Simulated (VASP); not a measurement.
## Relaxed cell of LuSb: a test of cutoff and mesh

How far does the relaxed cell of LuSb depend on cutoff and k mesh? The starting structure is a computed structure from the Materials Project.

Calculated with VASP 6.6.1; Kohn-Sham DFT with plane waves and PAW; PBEsol.

**1. Set-up**

Symmetry: Fm-3m, No. 225, cubic system. Conventional cell: a = 6.079 Å, b = 6.079 Å, c = 6.079 Å, α = 90.00°, β = 90.00°, γ = 90.00°. Nearest to Lu lie 6 Sb at 3.04 Å. Sb has 6 Lu at 3.04 Å nearest. Farther neighbours are not listed.

As a file:

```cif
data_structure
_symmetry_space_group_name_H-M 'Fm-3m'
_symmetry_Int_Tables_number 225
_cell_length_a 6.0787
_cell_length_b 6.0787
_cell_length_c 6.0787
_cell_angle_alpha 90.000
_cell_angle_beta 90.000
_cell_angle_gamma 90.000
_cell_volume 224.61
loop_
_atom_site_label
_atom_site_type_symbol
_atom_site_symmetry_multiplicity
_atom_site_Wyckoff_symbol
_atom_site_fract_x
_atom_site_fract_y
_atom_site_fract_z
_atom_site_occupancy
Lu1 Lu 4 a 0.00000 0.00000 0.00000 1
Sb1 Sb 4 b 0.50000 0.00000 0.00000 1
```

**2. Reference relaxation**

This run starts from the cell of an earlier relaxation, which isn't shown; the restart sets up the plane waves anew.

Input file INCAR:

```
SYSTEM = LuSb
PREC = Accurate
ENCUT = 450
EDIFF = 1E-06
NELM = 100
ISMEAR = 1
SIGMA = 0.1
LREAL = .FALSE.
ALGO = Normal
GGA = PS
NBANDS = 13
LORBIT = 11
LWAVE = .FALSE.
LCHARG = .FALSE.
KPAR = 2
IBRION = 2
NSW = 50
ISIF = 3
EDIFFG = -0.01
```

Input file POSCAR:

```
LuSb
1.0
    0.0000000000      3.0033798814      3.0033798814
    3.0033798814      0.0000000000      3.0033798814
    3.0033798814      3.0033798814      0.0000000000
Lu Sb
1 1
Direct
    0.0000000000      0.0000000000      0.0000000000
    0.5000000000      0.5000000000      0.5000000000
```

Input file KPOINTS:

```
Automatic mesh
0
Gamma
8 8 8
0 0 0
```

PAW data sets: Lu_3 and Sb (PBE family, release 64).

On the command line:

```sh
$ mpirun -np 2 vasp_std
```

Log:

```text
[banner, memory and clock lines left out]
running    2 mpi-ranks, on    1 nodes
 distrk:  each k-point on    1 cores,    2 groups
 distr:  one band on    1 cores,    1 groups

 POSCAR found type information on POSCAR LuSb
 POSCAR found :  2 types and       2 ions
|                                                                             |
|               ----> ADVICE to this user running VASP <----                  |
|                                                                             |
|     You enforced a specific xc type in the INCAR file but a different       |
|     [... a line on the potential file left out ...]
|     I HOPE YOU KNOW WHAT YOU ARE DOING!                                     |
|                                                                             |

 LDA part: xc-table for (Slater+PW92), standard interpolation
 POSCAR, INCAR and KPOINTS ok, starting setup
 FFT: planning ... GRIDC
 FFT: planning ... GRID_SOFT
 FFT: planning ... GRID
 WAVECAR not read
 entering main loop
       N       E                     dE             d eps       ncg     rms          rms(c)
DAV:   1     0.347653777396E+02    0.34765E+02   -0.58252E+03  1136   0.965E+02
DAV:   2    -0.101609981457E+02   -0.44926E+02   -0.42764E+02  1300   0.361E+02
DAV:   3    -0.116685604299E+02   -0.15076E+01   -0.14889E+01  1022   0.441E+01
DAV:   4    -0.116808793051E+02   -0.12319E-01   -0.12201E-01  1365   0.306E+00
DAV:   5    -0.116810323697E+02   -0.15306E-03   -0.15304E-03   961   0.291E-01    0.205E+01
DAV:   6    -0.115195963263E+02    0.16144E+00   -0.27568E-01  1298   0.742E+00    0.128E+01
DAV:   7    -0.115289060424E+02   -0.93097E-02   -0.19608E-01  1291   0.698E+00    0.104E+00
DAV:   8    -0.115196143908E+02    0.92917E-02   -0.42343E-02  1328   0.275E+00    0.138E-01
DAV:   9    -0.115196546046E+02   -0.40214E-04   -0.12953E-03  1154   0.306E-01    0.972E-02
DAV:  10    -0.115196568610E+02   -0.22564E-05   -0.11358E-04  1310   0.825E-02    0.722E-02
DAV:  11    -0.115196524104E+02    0.44506E-05   -0.22907E-05  1348   0.661E-02    0.400E-03
DAV:  12    -0.115196524463E+02   -0.35946E-07   -0.74084E-07   467   0.695E-03
   1 F= -.11519652E+02 E0= -.11519579E+02  d E =-.115197E+02
 curvature:   0.00 expect dE= 0.000E+00 dE for cont linesearch  0.000E+00
 trial: gam= 0.00000 g(F)=  0.348E-61 g(S)=  0.224E-06 ort = 0.000E+00 (trialstep = 0.100E+01)
 search vector abs. value=  0.224E-06
 reached required accuracy - stopping structural energy minimisation
```

Elapsed: 13 s, on 2 MPI ranks of AMD EPYC 7R43, shared host; peak memory 0.27 GiB.

Lines that name or quote the potential files are left out of all logs, and their timing lines are given in words.

Parts of OUTCAR (step 2):

```text
ion  position               nearest neighbor table
   1  0.000  0.000  0.000-   2 3.00   2 3.00   2 3.00   2 3.00   2 3.00   2 3.00
   2  0.500  0.500  0.500-   1 3.00   1 3.00   1 3.00   1 3.00   1 3.00   1 3.00

  LATTYP: Found a face centered cubic cell.
 ALAT       =     6.0067597628

 Subroutine GETGRP returns: Found 48 space group operations
 (whereof 48 operations were pure point group operations)

The static configuration has the point symmetry O_h .

 Found     29 irreducible k-points:

   k-points           NKPTS =     29   k-points in BZ     NKDIM =     29   number of bands    NBANDS=     13

   dimension x,y,z NGX =    30 NGY =   30 NGZ =   30
   dimension x,y,z NGXF=    60 NGYF=   60 NGZF=   60

   ENCUT  =  450.0 eV  33.07 Ry    5.75 a.u.   7.35  7.35  7.35*2*pi/ulx,y,z

   NELECT =      14.0000    total number of electrons

 k-points in reciprocal lattice and weights: Automatic mesh
   0.00000000  0.00000000  0.00000000       0.002
   0.12500000  0.00000000  0.00000000       0.016
   0.25000000  0.00000000  0.00000000       0.016
   0.37500000  0.00000000  0.00000000       0.016
   0.50000000  0.00000000  0.00000000       0.008
   0.12500000  0.12500000  0.00000000       0.012
   0.25000000  0.12500000  0.00000000       0.047
   0.37500000  0.12500000  0.00000000       0.047
   0.50000000  0.12500000  0.00000000       0.047
[...]
-0.37500000  0.50000000  0.12500000       0.023
  -0.25000000  0.50000000  0.25000000       0.012

 average (electrostatic) potential at core
       1 -30.1747       2 -86.0736

 E-fermi :   5.3258

 k-point     1 :       0.0000    0.0000    0.0000
  band No.  band energies     occupation
      1     -21.6937      2.00000
      2     -21.6937      2.00000
      3     -21.6937      2.00000
      4      -5.2048      2.00000
      5       6.2192     -0.00000
      6       6.2192     -0.00000
      7       6.2192     -0.00000
      8       6.5403     -0.00000
      9       6.5403     -0.00000
    ...

 k-point     2 :       0.1250    0.0000    0.0000
  band No.  band energies     occupation
    ...
      3     -21.6942      2.00000
      4      -5.0116      2.00000
      5       4.5817      2.00000
      6       5.2530      1.93859
      7       5.2530      1.93859
      8       6.8488     -0.00000
      9       6.8488     -0.00000
     10       7.0327     -0.00000
     11       8.4802      0.00000
     12       8.4802      0.00000
    ...

 k-point     3 :       0.2500    0.0000    0.0000
  band No.  band energies     occupation
    ...
      3     -21.6953      2.00000
      4      -4.4706      2.00000
      5       2.6341      2.00000
      6       4.2846      2.00000
      7       4.2846      2.00000
      8       7.2242     -0.00000
      9       7.4096      0.00000
     10       7.4096      0.00000
     11      10.2049      0.00000
     12      10.2049      0.00000
    ...

  Total       -0.0017596     -0.0017596     -0.0017596      0.0000000      0.0000000     -0.0000000
  in kB       -0.0520318     -0.0520318     -0.0520318      0.0000000      0.0000000     -0.0000000
  external PRESSURE =      -0.0520318 kB  Pullay stress =       0.0000000 kB

  energy-cutoff  :      450.00
  volume of cell :       54.18
      direct lattice vectors                 reciprocal lattice vectors
     0.000000000  3.003379881  3.003379881    -0.166479107  0.166479107  0.166479107
     3.003379881  0.000000000  3.003379881     0.166479107 -0.166479107  0.166479107
     3.003379881  3.003379881  0.000000000     0.166479107  0.166479107 -0.166479107

 POSITION                                       TOTAL-FORCE (eV/Angst)
 -----------------------------------------------------------------------------------
      0.00000      0.00000      0.00000        -0.000000      0.000000     -0.000000
      3.00338      3.00338      3.00338         0.000000     -0.000000      0.000000
 -----------------------------------------------------------------------------------
    total drift:                               -0.000000      0.000000      0.000000

  FREE ENERGIE OF THE ION-ELECTRON SYSTEM (eV)
  ---------------------------------------------------
  free  energy   TOTEN  =       -11.5196524463 eV

  energy  without entropy=      -11.5194306781  energy(sigma->0) =      -11.51957852

 reached required accuracy - stopping structural energy minimisation

 total charge
# of ion       s       p       d       tot
------------------------------------------
    1        0.345   6.514   0.994   7.853
    2        1.113   1.481   0.016   2.610
--------------------------------------------------
tot          1.458   7.995   1.010  10.463

[... 3 further parts left out ...]
```

CONTCAR:

```
LuSb
   1.00000000000000
     0.0000000000000000    3.0033798813999999    3.0033798813999999
     3.0033798813999999    0.0000000000000000    3.0033798813999999
     3.0033798813999999    3.0033798813999999    0.0000000000000000
  Lu              Sb
     1     1
Direct
     0.0000000000000000    0.0000000000000000    0.0000000000000000
     0.5000000000000000    0.5000000000000000    0.5000000000000000
```

The data set Lu_3 holds the 4f electrons frozen in the core, so no f bands or f moments appear. The run shows no gap at this level; if that holds and bands cross the Fermi level widely, this k-mesh is coarse for it. The PAW data sets were made with PBE, which is usual practice but a small mismatch for other functionals. The run keeps the 48 symmetry operations of its start, so it cannot find a distortion of lower symmetry.

The reference relaxation ends at 27.091 Å³ an atom.

**3. Relaxation with a cutoff of 170 eV**

Against step 2 the input has ENCUT = 170. This run starts from the cell of an earlier relaxation, which isn't shown; the restart sets up the plane waves anew.

Changes to INCAR since step 2:

```diff
@@ -2,3 +2,3 @@
 PREC = Accurate
-ENCUT = 450
+ENCUT = 170
 EDIFF = 1E-06
```

Input file POSCAR:

```
LuSb
1.0
    0.0000000000      2.9985904621      2.9985904621
    2.9985904621      0.0000000000      2.9985904621
    2.9985904621      2.9985904621      0.0000000000
Lu Sb
1 1
Direct
    0.0000000000      0.0000000000      0.0000000000
    0.5000000000      0.5000000000      0.5000000000
```

KPOINTS is that of step 2.

On the command line:

```sh
$ mpirun -np 2 vasp_std
```

Log:

```text
[banner, memory and clock lines left out]
running    2 mpi-ranks, on    1 nodes
[...]
[... a notice as in an earlier step ...]

 LDA part: xc-table for (Slater+PW92), standard interpolation
 POSCAR, INCAR and KPOINTS ok, starting setup
[...]
entering main loop
       N       E                     dE             d eps       ncg     rms          rms(c)
DAV:   1     0.173921239303E+02    0.17392E+02   -0.37494E+03  1176   0.646E+02
DAV:   2    -0.110030632406E+02   -0.28395E+02   -0.27213E+02  1271   0.237E+02
DAV:   3    -0.116525611672E+02   -0.64950E+00   -0.64719E+00  1046   0.223E+01
DAV:   4    -0.116561653292E+02   -0.36042E-02   -0.36016E-02  1151   0.149E+00
[...]
DAV:  10    -0.114943887215E+02   -0.11753E-05   -0.12271E-04  1281   0.792E-02    0.734E-02
DAV:  11    -0.114943811282E+02    0.75932E-05   -0.21795E-05  1319   0.531E-02    0.555E-03
DAV:  12    -0.114943808066E+02    0.32167E-06   -0.60876E-07   462   0.654E-03
   1 F= -.11494381E+02 E0= -.11494334E+02  d E =-.114944E+02
[...]
reached required accuracy - stopping structural energy minimisation
```

Wall time 4 s (2 MPI ranks); peak memory 0.16 GiB; 6.9 s of CPU time.

From OUTCAR (step 3):

```text
  Total       -0.0122076     -0.0122076     -0.0122076      0.0000000      0.0000000      0.0000000
  in kB       -0.3627101     -0.3627101     -0.3627101      0.0000000      0.0000000      0.0000000
  external PRESSURE =      -0.3627101 kB  Pullay stress =       0.0000000 kB

 POSITION                                       TOTAL-FORCE (eV/Angst)
 -----------------------------------------------------------------------------------
      0.00000      0.00000      0.00000        -0.000000     -0.000000     -0.000000
      2.99859      2.99859      2.99859         0.000000      0.000000      0.000000
 -----------------------------------------------------------------------------------
    total drift:                               -0.000000      0.000000      0.000000

  FREE ENERGIE OF THE ION-ELECTRON SYSTEM (eV)
  ---------------------------------------------------
  free  energy   TOTEN  =       -11.4943808066 eV

  energy  without entropy=      -11.4942408234  energy(sigma->0) =      -11.49433415

[... 2 parts as in an earlier step ...]

[... 2 further parts left out ...]
[key lines of the parts left out:]
E-fermi :   5.3712
```

With a cutoff of 170 eV the cell ends at 26.962 Å³ an atom, -0.48 % from the reference.

**4. Relaxation with a 4×4×4 mesh**

Against step 2 the input has a 4×4×4 mesh. This run starts from the cell of an earlier relaxation, which isn't shown; the restart sets up the plane waves anew.

Changes to INCAR since step 3:

```diff
@@ -2,3 +2,3 @@
 PREC = Accurate
-ENCUT = 170
+ENCUT = 450
 EDIFF = 1E-06
```

Input file POSCAR:

```
LuSb
1.0
    0.0000000000      3.0062202312      3.0062202312
    3.0062202312      0.0000000000      3.0062202312
    3.0062202312      3.0062202312      0.0000000000
Lu Sb
1 1
Direct
    0.0000000000      0.0000000000      0.0000000000
    0.5000000000      0.5000000000      0.5000000000
```

Input file KPOINTS:

```
Automatic mesh
0
Gamma
4 4 4
0 0 0
```

On the command line:

```sh
$ mpirun -np 2 vasp_std
```

Log:

```text
[... set-up lines as in an earlier step ...]
 entering main loop
       N       E                     dE             d eps       ncg     rms          rms(c)
DAV:   1     0.369536755506E+02    0.36954E+02   -0.57175E+03   317   0.985E+02
DAV:   2    -0.993197247327E+01   -0.46886E+02   -0.42874E+02   368   0.383E+02
DAV:   3    -0.116061618221E+02   -0.16742E+01   -0.16558E+01   279   0.460E+01
DAV:   4    -0.116394516741E+02   -0.33290E-01   -0.33215E-01   366   0.423E+00
[...]
DAV:  10    -0.114735123268E+02    0.23291E-05   -0.20163E-04   330   0.101E-01    0.934E-02
DAV:  11    -0.114735067443E+02    0.55826E-05   -0.31962E-05   358   0.838E-02    0.179E-02
DAV:  12    -0.114735068712E+02   -0.12691E-06   -0.76615E-07   129   0.142E-02
   1 F= -.11473507E+02 E0= -.11474028E+02  d E =-.114735E+02
[...]
reached required accuracy - stopping structural energy minimisation
```

It took 5.2 s on 2 MPI ranks; peak memory 0.26 GiB.

OUTCAR, selected parts (step 4):

```text
  Total       -0.0033317     -0.0033317     -0.0033317      0.0000000     -0.0000000     -0.0000000
  in kB       -0.0982400     -0.0982400     -0.0982400      0.0000000     -0.0000000     -0.0000000
  external PRESSURE =      -0.0982400 kB  Pullay stress =       0.0000000 kB

 POSITION                                       TOTAL-FORCE (eV/Angst)
 -----------------------------------------------------------------------------------
      0.00000      0.00000      0.00000        -0.000000     -0.000000     -0.000000
      3.00622      3.00622      3.00622         0.000000      0.000000      0.000000
 -----------------------------------------------------------------------------------
    total drift:                               -0.000000      0.000000      0.000000

  FREE ENERGIE OF THE ION-ELECTRON SYSTEM (eV)
  ---------------------------------------------------
  free  energy   TOTEN  =       -11.4735068712 eV

  energy  without entropy=      -11.4750705127  energy(sigma->0) =      -11.47402808

[... 1 part as in an earlier step ...]

[... 3 further parts left out ...]
[key lines of the parts left out:]
E-fermi :   4.7993
```

With a 4×4×4 mesh the cell ends at 27.168 Å³ an atom, +0.28 % from the reference.

[end of part 1 of 2]

[Lines on the potential files, build, host, timing and source positions are cut from VASP's logs without a mark.]

[Logs are printed without paths, hosts, clocks, repeated set-up lines and the standing remarks that a program may print on its own settings, such as how far it seeks lower states.]

[Hosts, paths, dates, database ids (printed as entryN), source tags and the programs' standing remarks are cut or masked in the printed files.]
